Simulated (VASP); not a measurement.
# YSb (Fm-3m) in VASP: further runs, part 2 of 2

VASP 6.6.1. The steps go on from the part before.

## (3) Single point, PBE-based screened hybrid

This run uses another cell than the first one, of 28.46 Å³/atom, 0.960 times its volume.

POSCAR

```
YSb
1.0
    0.0000000000      3.0531705480      3.0531705480
    3.0531705480      0.0000000000      3.0531705480
    3.0531705480      3.0531705480      0.0000000000
Sb Y
1 1
Direct
    0.0000000000      0.0000000000      0.0000000000
    0.5000000000      0.5000000000      0.5000000000
```

INCAR.step1

```
SYSTEM = YSb
PREC = Accurate
ENCUT = 520
EDIFF = 1E-5
ISMEAR = -1
SIGMA = 0.1
LREAL = .False.
LASPH = .True.
NELM = 60
ALGO = Normal
ISIF = 2
LWAVE = .True.
LCHARG = .False.
GGA = PE
NBANDS = 15
```

INCAR.step2

```
SYSTEM = YSb
PREC = Accurate
ENCUT = 520
EDIFF = 1E-6
ISMEAR = -1
SIGMA = 0.1
LREAL = .False.
LASPH = .True.
NELM = 60
ALGO = Normal
ISIF = 2
LWAVE = .False.
LCHARG = .False.
GGA = PE
LHFCALC = .True.
AEXX = 0.25
HFSCREEN = 0.3
PRECFOCK = Normal
ISTART = 1
NBANDS = 15
```

KPOINTS

```
regular mesh
0
Gamma
  4 4 4
  0 0 0
```

Potentials or basis: VASP PAW PBE potentials, release 64 (Sb, Y_sv).

On the command line:

```console
cat potpaw_PBE.64/Sb/POTCAR potpaw_PBE.64/Y_sv/POTCAR > POTCAR
cp INCAR.step1 INCAR
mpirun -np 1 vasp_std > vasp.out
cp INCAR.step2 INCAR
mpirun -np 1 vasp_std > vasp.out
```

Wall time 8.5 min (1 thread of Intel Xeon 6975P-C (Granite Rapids), shared host); peak memory 0.31 GiB.

The run converged. Its results:

```yaml
Free_energy: -14.6931 eV
Pressure: 2.4 GPa
Band_gap_on_the_k_mesh: none (metal or under the smearing width)
```

Levels at points of the mesh, in eV from the Fermi level:
```csv
k point,band 6,band 7,band 8,band 9,band 10,band 11
"(0.00, 0.00, 0.00)",0.73,0.73,0.73,1.47,1.47,1.47
"(0.50, 0.00, 0.00)",-4.83,-2.09,-2.09,3.62,3.62,3.76
"(0.50, 0.50, 0.00)",-3.42,-0.97,-0.97,-0.33,3.04,3.47
```

Caveat: the k mesh is coarse (spacing up to 0.45 Å⁻¹), so the values aren't converged; the PAW data sets were made with another functional, which shifts forces and pressure a little. The run has no spin-orbit coupling, so splittings on Sb are missing.

## (4) Single point, r2SCAN

POSCAR

```
YSb
1.0
    0.0000000000      3.0950000000      3.0950000000
    3.0950000000      0.0000000000      3.0950000000
    3.0950000000      3.0950000000      0.0000000000
Sb Y
1 1
Direct
    0.0000000000      0.0000000000      0.0000000000
    0.5000000000      0.5000000000      0.5000000000
```

INCAR.step1

```
PREC     = Accurate       # precision mode
ENCUT    = 520            # plane-wave cutoff, eV
ISMEAR   = -1             # smearing method
SIGMA    = 0.05           # smearing width, eV
LREAL    = F              # projectors in reciprocal space
LASPH    = T              # aspherical terms in the spheres
NELM     = 100            # most SCF steps
NBANDS   = 15             # bands
GGA      = PE             # functional
ALGO     = Normal         # electronic algorithm
EDIFF    = 1E-4           # SCF threshold, eV
LWAVE    = T              # write WAVECAR
LCHARG   = F              # write CHGCAR
```

INCAR.step2

```
PREC     = Accurate       # precision mode
ENCUT    = 520            # plane-wave cutoff, eV
EDIFF    = 1E-6           # SCF threshold, eV
ISMEAR   = -1             # smearing method
SIGMA    = 0.05           # smearing width, eV
LREAL    = F              # projectors in reciprocal space
LASPH    = T              # aspherical terms in the spheres
NELM     = 100            # most SCF steps
ALGO     = Normal         # electronic algorithm
ISIF     = 2              # what is computed and relaxed
LWAVE    = F              # write WAVECAR
LCHARG   = F              # write CHGCAR
METAGGA  = R2SCAN         # meta-GGA
LMIXTAU  = T            
NBANDS   = 15             # bands
ISTART   = 1
```

KPOINTS

```
Automatic mesh
0
Gamma
  8 8 8
```

Potentials or basis: VASP PAW PBE potentials, release 64 (Sb, Y_sv).

On the command line:

```console
cat potpaw_PBE.64/Sb/POTCAR potpaw_PBE.64/Y_sv/POTCAR > POTCAR
cp INCAR.step1 INCAR
mpirun -np 1 vasp_std > vasp.out
cp INCAR.step2 INCAR
mpirun -np 1 vasp_std > vasp.out
```

OUTCAR:

```text
PREC = Accurate
   ENCUT = 520
   EDIFF = 1E-6
   ISMEAR = -1
   LREAL = F
   LASPH = T
   NELM = 100
   ISIF = 2
   METAGGA = R2SCAN
   ISTART = 1

 ion  position               nearest neighbor table
   1  0.000  0.000  0.000-   2 3.10   2 3.10   2 3.10   2 3.10   2 3.10   2 3.10
   2  0.500  0.500  0.500-   1 3.10   1 3.10   1 3.10   1 3.10   1 3.10   1 3.10

  LATTYP: Found a face centered cubic cell.
 ALAT       =     6.1900000000

  Lattice vectors:

 A1 = (   0.0000000000,   3.0950000000,   3.0950000000)
 A2 = (   3.0950000000,   0.0000000000,   3.0950000000)
 A3 = (   3.0950000000,   3.0950000000,   0.0000000000)

Analysis of symmetry for initial positions (statically):
=====================================================================
 Subroutine PRICEL returns:
 Original cell was already a primitive cell.

 Routine SETGRP: Setting up the symmetry group for a
 face centered cubic supercell.

 Subroutine GETGRP returns: Found 48 space group operations
 (whereof 48 operations were pure point group operations)
 out of a pool of 48 trial point group operations.

The static configuration has the point symmetry O_h .

Analysis of symmetry for dynamics (positions and initial velocities):
[... 178 lines left out ...]
     10       6.4450      0.00000
     11       6.4450      0.00000
     12       6.9460      0.00000
     13       6.9460      0.00000
     14       9.8187      0.00000
[... 401 lines left out ...]
      2     -18.7284      2.00000
      3     -18.6726      2.00000
      4     -18.6551      2.00000
      5      -3.6769      2.00000
      6       1.3529      2.00000
      7       2.8477      2.00000
      8       3.2865      2.00000
      9       7.7799      0.00000
     10       7.7986      0.00000
     11       8.6285      0.00000
     12       9.8887      0.00000
     13       9.9961      0.00000
     14      11.1356      0.00000
     15      13.6075      0.00000

 [... further k-points ...]

------------------------ aborting loop because EDIFF is reached ----------------------------------------

  FORCE on cell =-STRESS in cart. coord.  units (eV):
  Direction    XX          YY          ZZ          XY          YZ          ZX
  --------------------------------------------------------------------------------------
  -------------------------------------------------------------------------------------
  Total        0.2590434      0.2590434      0.2590434      0.0000000      0.0000000     -0.0000000
  in kB        6.9995667      6.9995667      6.9995667      0.0000000      0.0000000     -0.0000000
  external PRESSURE =       6.9995667 kB  Pullay stress =       0.0000000 kB

 VOLUME and BASIS-vectors are now :
 -----------------------------------------------------------------------------
  energy-cutoff  :      520.00
  volume of cell :       59.29
      direct lattice vectors                 reciprocal lattice vectors
     0.000000000  3.095000000  3.095000000    -0.161550889  0.161550889  0.161550889
     3.095000000  0.000000000  3.095000000     0.161550889 -0.161550889  0.161550889
     3.095000000  3.095000000  0.000000000     0.161550889  0.161550889 -0.161550889

 POSITION                                       TOTAL-FORCE (eV/Angst)
 -----------------------------------------------------------------------------------
      0.00000      0.00000      0.00000        -0.000000      0.000000      0.000000
      3.09500      3.09500      3.09500         0.000000     -0.000000     -0.000000
 -----------------------------------------------------------------------------------
    total drift:                                0.000000      0.000000      0.000000

  FREE ENERGIE OF THE ION-ELECTRON SYSTEM (eV)
  ---------------------------------------------------
  free  energy   TOTEN  =       -48.7914493799 eV

  energy  without entropy=      -48.7888729431  energy(sigma->0) =      -48.79016116
```

OUTCAR.step1:

```text
PREC = Accurate
   ENCUT = 520
   ISMEAR = -1
   LREAL = F
   LASPH = T
   NELM = 100
[... 652 lines left out ...]
 -----------------------------------------------------------------------------------
      0.00000      0.00000      0.00000         0.000000     -0.000000      0.000000
      3.09500      3.09500      3.09500         0.000000      0.000000      0.000000
 -----------------------------------------------------------------------------------
    total drift:                                0.000000      0.000000      0.000000

  FREE ENERGIE OF THE ION-ELECTRON SYSTEM (eV)
  ---------------------------------------------------
  free  energy   TOTEN  =       -12.9165822601 eV

  energy  without entropy=      -12.9140386010  energy(sigma->0) =      -12.91531043
```

OSZICAR.step1:

```text
N       E                     dE             d eps       ncg     rms          rms(c)
DAV:   1     0.510694125238E+02    0.51069E+02   -0.69914E+03   878   0.931E+02
DAV:   2    -0.980291587939E+01   -0.60872E+02   -0.57585E+02  1176   0.202E+02
DAV:   3    -0.136240430187E+02   -0.38211E+01   -0.37780E+01  1418   0.352E+01
DAV:   4    -0.137127137043E+02   -0.88671E-01   -0.88649E-01  1078   0.495E+00
DAV:   5    -0.137147236565E+02   -0.20100E-02   -0.20098E-02  1268   0.628E-01    0.247E+01
DAV:   6    -0.129816299401E+02    0.73309E+00   -0.87269E-01   947   0.541E+00    0.179E+01
DAV:   7    -0.129447476887E+02    0.36882E-01   -0.61413E-01  1174   0.451E+00    0.407E+00
DAV:   8    -0.129192669691E+02    0.25481E-01   -0.16468E-01   926   0.254E+00    0.433E-01
DAV:   9    -0.129165276236E+02    0.27393E-02   -0.12162E-02   933   0.773E-01    0.206E-01
DAV:  10    -0.129165822601E+02   -0.54637E-04   -0.63100E-04  1187   0.186E-01
   1 F= -.12916582E+02 E0= -.12915310E+02  d E =-.254366E-02
```

Run time: 67 s. Hardware: 1 thread of Intel Xeon 6975P-C (Granite Rapids), shared host; peak memory 0.24 GiB.

Results:

| Property | Result |
| --- | --- |
| Free energy | -48.7914 eV |
| Pressure | 0.7 GPa |
| Band gap on the k mesh | none (metal or under the smearing width) |

Caveat: the PAW data sets were made with another functional, which shifts forces and pressure a little. Spin-orbit coupling is left out, which matters for the levels of Sb.

## (5) Single point, PBEsol, non-collinear spin, zero start, spin-orbit coupling

INCAR

```
ALGO = Fast ; EDIFF = 1E-7
ENCUT = 520 ; GGA = PS
GGA_COMPAT = F ; ISIF = 2
ISMEAR = -1 ; LASPH = T
LCHARG = T ; LMAXMIX = 4
LNONCOLLINEAR = T ; LORBIT = 11
LORBMOM = T ; LREAL = F
LSORBIT = T ; LVHAR = T
LWAVE = F ; MAGMOM = 0 0 0 0 0 0
NBANDS = 28 ; NELM = 150
PREC = Accurate ; SIGMA = 0.05
```

KPOINTS

```
k-points
0
Gamma
  6 6 6
```

POSCAR is that of step 4.

On the command line:

```console
cat potpaw_PBE.64/Sb/POTCAR potpaw_PBE.64/Y_sv/POTCAR > POTCAR
mpirun -np 1 vasp_ncl > vasp.out
```

It took 3 min on 1 thread of Intel Xeon 6975P-C (Granite Rapids), shared host; peak memory 0.41 GiB.

Results (log left out):

| Quantity | Value |
| --- | --- |
| Free energy | -13.8756 eV |
| Pressure | -2.1 GPa |
| Net moment | 0.00 μB per cell |
| Valence electrons inside the program's atomic spheres | Sb 2.57; Y 9.44 |

Moments on the atoms (μB; x, y, z):
```
Sb  0.00 0.00 0.00
Y   0.00 0.00 0.00
```

Caveat: the PAW data sets were made with another functional, which shifts forces and pressure a little.

## (6) The runs side by side

```tsv
level	spin	cell	k mesh	smearing	exchange at q = 0	grid for exact exchange (PRECFOCK)	share of exact exchange	screening parameter	mesh quality	gap on the mesh (eV)	pressure (GPa)
PBE-based screened hybrid	off	Fm-3m, 29.65 Å³/atom	4 × 4 × 4	fermi-dirac 0.1 eV	truncated	Normal	0.25	0.3	coarse	none	-0.4
PBE-based screened hybrid	off	Fm-3m, 28.46 Å³/atom	4 × 4 × 4	fermi-dirac 0.1 eV	truncated	Normal	0.25	0.3	coarse	none	2.4
r2SCAN	off	Fm-3m, 29.65 Å³/atom	8 × 8 × 8	fermi-dirac 0.05 eV	-	-	-	-	not flagged	none	0.7
PBEsol	non-collinear, zero start, SOC	Fm-3m, 29.65 Å³/atom	6 × 6 × 6	fermi-dirac 0.05 eV	-	-	-	-	not flagged	-	-2.1
```

Alike in all rows: task single point; potentials or basis VASP PAW PBE potentials, release 64 (Sb, Y_sv); cutoff (eV) 520.

Caveats: some runs use coarse meshes; the PAW data sets were made with another functional, which shifts forces and pressure a little.

Absolute energies hang on the potentials; compare differences alone.
